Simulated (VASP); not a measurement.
# CaS (Fm-3m) in VASP: single point with LDA

Aim: the single point of CaS with LDA.

Everything below comes from runs of VASP 6.6.1. Logs are shortened: lines on timing, memory, paths and dates and some standing lists are left out, and cuts for length are marked.

## 1. The cell of the first run

It takes space group Fm-3m (No. 225, cubic). Conventional cell: a = 5.686 Å, b = 5.686 Å, c = 5.686 Å, α = 90.00°, β = 90.00°, γ = 90.00°. Ca (site symmetry m-3m) has 6 S at 2.84 Å within 3.7 Å. S (site symmetry m-3m) has 6 Ca at 2.84 Å within 3.7 Å.

## 2. Single point, LDA

The input, INCAR:

```
PREC = Accurate
ENCUT = 500
EDIFF = 1E-6
ISMEAR = 0
SIGMA = 0.1
LREAL = F
LASPH = T
NELM = 120
ALGO = Normal
ISIF = 2
LWAVE = F
LCHARG = F
GGA = CA
NBANDS = 15
GGA_COMPAT = F
```

The input, KPOINTS:

```
regular mesh
0
Gamma
  6 6 6
```

The input, POSCAR:

```
CaS
1.0
    0.0000000000      2.8430000000      2.8430000000
    2.8430000000      0.0000000000      2.8430000000
    2.8430000000      2.8430000000      0.0000000000
Ca S
1 1
Direct
    0.0000000000      0.0000000000      0.0000000000
    0.5000000000      0.5000000000      0.5000000000
```

Potentials or basis: VASP PAW LDA potentials, release 64 (Ca_sv, S).

Command:

```sh
> cat potpaw_LDA.64/Ca_sv/POTCAR potpaw_LDA.64/S/POTCAR > POTCAR
> mpirun -np 1 vasp_std > vasp.out
```

OUTCAR:

```text
PREC = Accurate
   ENCUT = 500
   EDIFF = 1E-6
   ISMEAR = 0
   LREAL = F
   LASPH = T
   NELM = 120
   ISIF = 2
   GGA = CA

 ion  position               nearest neighbor table
   1  0.000  0.000  0.000-   2 2.84   2 2.84   2 2.84   2 2.84   2 2.84   2 2.84
   2  0.500  0.500  0.500-   1 2.84   1 2.84   1 2.84   1 2.84   1 2.84   1 2.84

  LATTYP: Found a face centered cubic cell.
 ALAT       =     5.6860000000

  Lattice vectors:

 A1 = (   0.0000000000,   2.8430000000,   2.8430000000)
 A2 = (   2.8430000000,   0.0000000000,   2.8430000000)
 A3 = (   2.8430000000,   2.8430000000,   0.0000000000)

Analysis of symmetry for initial positions (statically):
=====================================================================
 Subroutine PRICEL returns:
 Original cell was already a primitive cell.

 Routine SETGRP: Setting up the symmetry group for a
 face centered cubic supercell.

 Subroutine GETGRP returns: Found 48 space group operations
 (whereof 48 operations were pure point group operations)
 out of a pool of 48 trial point group operations.

The static configuration has the point symmetry O_h .

Analysis of symmetry for dynamics (positions and initial velocities):
=====================================================================
 Subroutine PRICEL returns:
 Original cell was already a primitive cell.

 Routine SETGRP: Setting up the symmetry group for a
 face centered cubic supercell.

 Subroutine GETGRP returns: Found 48 space group operations
 (whereof 48 operations were pure point group operations)
 out of a pool of 48 trial point group operations.

The dynamic configuration has the point symmetry O_h .

 Subroutine INISYM returns: Found 48 space group operations
 (whereof 48 operations are pure point group operations),
 and found     1 'primitive' translations

----------------------------------------------------------------------------------------

                                     Primitive cell

  volume of cell :      45.9579

  direct lattice vectors                    reciprocal lattice vectors
     0.000000000  2.843000000  2.843000000    -0.175870559  0.175870559  0.175870559
     2.843000000  0.000000000  2.843000000     0.175870559 -0.175870559  0.175870559
     2.843000000  2.843000000  0.000000000     0.175870559  0.175870559 -0.175870559

  length of vectors
     4.020609158  4.020609158  4.020609158     0.304616744  0.304616744  0.304616744

  position of ions in fractional coordinates (direct lattice)
     0.000000000  0.000000000  0.000000000
     0.500000000  0.500000000  0.500000000

  ion indices of the primitive-cell ions
   primitive index   ion index
                 1           1
                 2           2

----------------------------------------------------------------------------------------

 KPOINTS: regular mesh

Automatic generation of k-mesh.
 Grid dimensions read from file:
 generate k-points for:    6    6    6

 Generating k-lattice:

  Cartesian coordinates                     Fractional coordinates (reciprocal lattice)
    -0.029311760  0.029311760  0.029311760     0.166666667  0.000000000  0.000000000
     0.029311760 -0.029311760  0.029311760     0.000000000  0.166666667  0.000000000
     0.029311760  0.029311760 -0.029311760     0.000000000  0.000000000  0.166666667

  Length of vectors
     0.050769457  0.050769457  0.050769457

  Shift w.r.t. Gamma in fractional coordinates (k-lattice)
     0.000000000  0.000000000  0.000000000

 Subroutine IBZKPT returns following result:
 ===========================================

 Found     16 irreducible k-points:

 Following reciprocal coordinates:
            Coordinates               Weight
  0.000000  0.000000  0.000000      1.000000
  0.166667  0.000000  0.000000      8.000000
  0.333333  0.000000  0.000000      8.000000
  0.500000  0.000000  0.000000      4.000000
  0.166667  0.166667  0.000000      6.000000
  0.333333  0.166667  0.000000     24.000000
[... 8 lines left out ...]
 -0.333333  0.333333  0.166667     24.000000
 -0.333333  0.500000  0.166667     12.000000
   k-points           NKPTS =     16   k-points in BZ     NKDIM =     16   number of bands    NBANDS=     15
   number of dos      NEDOS =    301   number of ions     NIONS =      2
   total plane-waves  NPLWV =  27000
   dimension x,y,z NGX =    30 NGY =   30 NGZ =   30
   dimension x,y,z NGXF=    60 NGYF=   60 NGZF=   60
   ions per type =               1   1
   NGX,Y,Z   is equivalent  to a cutoff of  12.40, 12.40, 12.40 a.u.
   NGXF,Y,Z  is equivalent  to a cutoff of  24.81, 24.81, 24.81 a.u.
 SYSTEM =  unknown system
   PREC   = accura    normal or accurate (medium, high low for compatibility)
   ISTART =      0    job   : 0-new  1-cont  2-samecut
   ICHARG =      2    charge: 1-file 2-atom 10-const
   ISPIN  =      1    spin polarized calculation?
   LNONCOLLINEAR =      F non collinear calculations
   LSORBIT =      F    spin-orbit coupling
   LASPH  =      T    aspherical Exc in radial PAW
   ENCUT  =  500.0 eV  36.75 Ry    6.06 a.u.   7.33  7.33  7.33*2*pi/ulx,y,z
   NELM   =    120;   NELMIN=  2; NELMDL= -5     # of ELM steps
   EDIFF  = 0.1E-05   stopping-criterion for ELM
   LREAL  =      F    real-space projection
   EDIFFG = 0.1E-04   stopping-criterion for IOM
   NSW    =      0    number of steps for IOM
   IBRION =     -1    ionic relax: 0-MD 1-quasi-New 2-CG
   NFREE  =      0    steps in history (QN), initial steepest desc. (CG)
   ISIF   =      2    stress and relaxation
   ISYM   =      2    0-nonsym 1-usesym 2-fastsym
   POTIM  = 0.5000    time-step for ionic-motion
   TEBEG  =    0.0;   TEEND  =   0.0 temperature during run
   PSTRESS=    0.0 pullay stress
   NELECT =      16.0000    total number of electrons
   NUPDOWN=      -1.0000    fix difference up-down
   EMIN   =  10.00;   EMAX   =-10.00  energy-range for DOS
   EFERMI =   0.00;   METHOD = LEGACY
   ISMEAR =     0;   SIGMA  =   0.10  broadening in eV -4-tet -1-fermi 0-gaus
   EFERMI_NEDOS =   21; number of points for ismear=-14 and -15
   IALGO  =     38    algorithm
   IMIX   =      4    mixing-type and parameters
     AMIX     =   0.40;   BMIX     =  1.00
     AMIX_MAG =   1.60;   BMIX_MAG =  1.00
  volume/ion in A,a.u.               =      22.98       155.07
  Fermi-wavevector in a.u.,A,eV,Ry     =   1.151670  2.176340 18.045996  1.326343
  Thomas-Fermi vector in A             =   2.288326
   LORBIT       =      0    0 simple, 1 ext, 2 COOP (PROOUT), +10 PAW based schemes
   GGA     = CA    functional components
   LHFCALC =     F    Hartree Fock is set to
   AEXX    =    0.0000 exact exchange contribution
   IVDW    =     0    specifies the selected vdW correction
   LEPSILON=     F    determine dielectric tensor
   LRPA    =     F    only Hartree local field effects (RPA)
 non-spin polarized calculation
 Gauss-broadening in eV      SIGMA  =   0.10
  energy-cutoff  :      500.00
  volume of cell :       45.96
 maximum number of plane-waves:      1211
 NGX is ok and might be reduce to    30
   NGX = 15   NGY = 15   NGZ = 15

 number of electron      16.0000004 magnetization

 Free energy of the ion-electron system (eV)
  ---------------------------------------------------
  ext. energy  EPLUGINS =         0.00000000
  ---------------------------------------------------
  free energy    TOTEN  =       -11.40120022 eV

  energy without entropy =      -11.40120022  energy(sigma->0) =      -11.40120022

 E-fermi :   3.1454     XC(G=0):  -9.7172

 val. band max:        2.5939106568   @ k =   0.0000   0.0000   0.0000
 cond. band min:       4.7233110523   @ k =   0.5000   0.5000   0.0000
 fundamental gap:      2.1294003955
 Fermi energy:         3.1454305093

 k-point     1 :       0.0000    0.0000    0.0000
  band No.  band energies     occupation
      1     -36.1297      2.00000
      2     -17.4083      2.00000
      3     -17.4083      2.00000
      4     -17.4083      2.00000
      5      -8.7143      2.00000
      6       2.5939      2.00000
      7       2.5939      2.00000
      8       2.5939      2.00000
      9       6.5060      0.00000
     10       6.5549      0.00000
     11       6.5549      0.00000
     12       6.5549      0.00000
     13       7.2001      0.00000
     14       7.2001      0.00000
     15      13.2385      0.00000

 k-point     2 :       0.1667    0.0000    0.0000
  band No.  band energies     occupation
      1     -36.1265      2.00000
      2     -17.4550      2.00000
      3     -17.4118      2.00000
      4     -17.4118      2.00000
      5      -8.5200      2.00000
      6       1.5019      2.00000
      7       2.2065      2.00000
      8       2.2065      2.00000
      9       6.5606      0.00000
     10       6.9518      0.00000
     11       6.9518      0.00000
     12       7.7779      0.00000
     13       7.9205      0.00000
     14       7.9205      0.00000
     15      13.3412      0.00000

 k-point     3 :       0.3333    0.0000    0.0000
  band No.  band energies     occupation
      1     -36.1201      2.00000
      2     -17.5459      2.00000
      3     -17.4191      2.00000
      4     -17.4191      2.00000
      5      -8.0979      2.00000
      6       0.0166      2.00000
      7       1.6240      2.00000
      8       1.6240      2.00000
      9       6.9321      0.00000
     10       7.8954      0.00000
     11       7.8954      0.00000
     12       9.0973      0.00000
     13       9.4594      0.00000
     14       9.4594      0.00000
     15      12.6707      0.00000
[... 199 lines left out ...]
 k-point    15 :      -0.3333    0.3333    0.1667
  band No.  band energies     occupation
      1     -36.1139      2.00000
      2     -17.5353      2.00000
      3     -17.4820      2.00000
      4     -17.4483      2.00000
      5      -7.9246      2.00000
      6       0.1941      2.00000
      7       0.8974      2.00000
      8       1.3092      2.00000
      9       7.3134      0.00000
     10       7.4332      0.00000
     11       8.9288      0.00000
     12       9.0844      0.00000
     13       9.1066      0.00000
     14      11.1183      0.00000
     15      11.7760      0.00000

 k-point    16 :      -0.3333    0.5000    0.1667
  band No.  band energies     occupation
      1     -36.1129      2.00000
      2     -17.5218      2.00000
      3     -17.4814      2.00000
      4     -17.4695      2.00000
      5      -7.9768      2.00000
      6       0.4816      2.00000
      7       1.1436      2.00000
      8       1.1626      2.00000
      9       6.0741      0.00000
     10       8.3357      0.00000
     11       8.3378      0.00000
     12       8.9940      0.00000
     13       9.2402      0.00000
     14      10.2773      0.00000
     15      12.4561      0.00000

------------------------ aborting loop because EDIFF is reached ----------------------------------------

  FORCE on cell =-STRESS in cart. coord.  units (eV):
  Direction    XX          YY          ZZ          XY          YZ          ZX
  --------------------------------------------------------------------------------------
  -------------------------------------------------------------------------------------
  Total       -1.0437945     -1.0437945     -1.0437945      0.0000000      0.0000000     -0.0000000
  in kB      -36.3885736    -36.3885736    -36.3885736      0.0000000      0.0000000     -0.0000000
  external PRESSURE =     -36.3885736 kB  Pullay stress =       0.0000000 kB

 VOLUME and BASIS-vectors are now :
 -----------------------------------------------------------------------------
  energy-cutoff  :      500.00
  volume of cell :       45.96
      direct lattice vectors                 reciprocal lattice vectors
     0.000000000  2.843000000  2.843000000    -0.175870559  0.175870559  0.175870559
     2.843000000  0.000000000  2.843000000     0.175870559 -0.175870559  0.175870559
     2.843000000  2.843000000  0.000000000     0.175870559  0.175870559 -0.175870559

 POSITION                                       TOTAL-FORCE (eV/Angst)
 -----------------------------------------------------------------------------------
      0.00000      0.00000      0.00000         0.000000      0.000000     -0.000000
      2.84300      2.84300      2.84300         0.000000      0.000000      0.000000
 -----------------------------------------------------------------------------------
    total drift:                               -0.000000      0.000000      0.000000

  FREE ENERGIE OF THE ION-ELECTRON SYSTEM (eV)
  ---------------------------------------------------
  free  energy   TOTEN  =       -11.4012002153 eV

  energy  without entropy=      -11.4012002153  energy(sigma->0) =      -11.40120022
```

It took 12 s on 1 thread of Intel Xeon 6975P-C (Granite Rapids), shared host; peak memory 0.14 GiB.

Results:

```yaml
Free_energy: -11.4012 eV
Pressure: -3.6 GPa
Band_gap_on_the_k_mesh: 2.13 eV (least direct gap 2.95 eV)
```

Caveat: the cell stands under tension. A k mesh can miss the band edges.
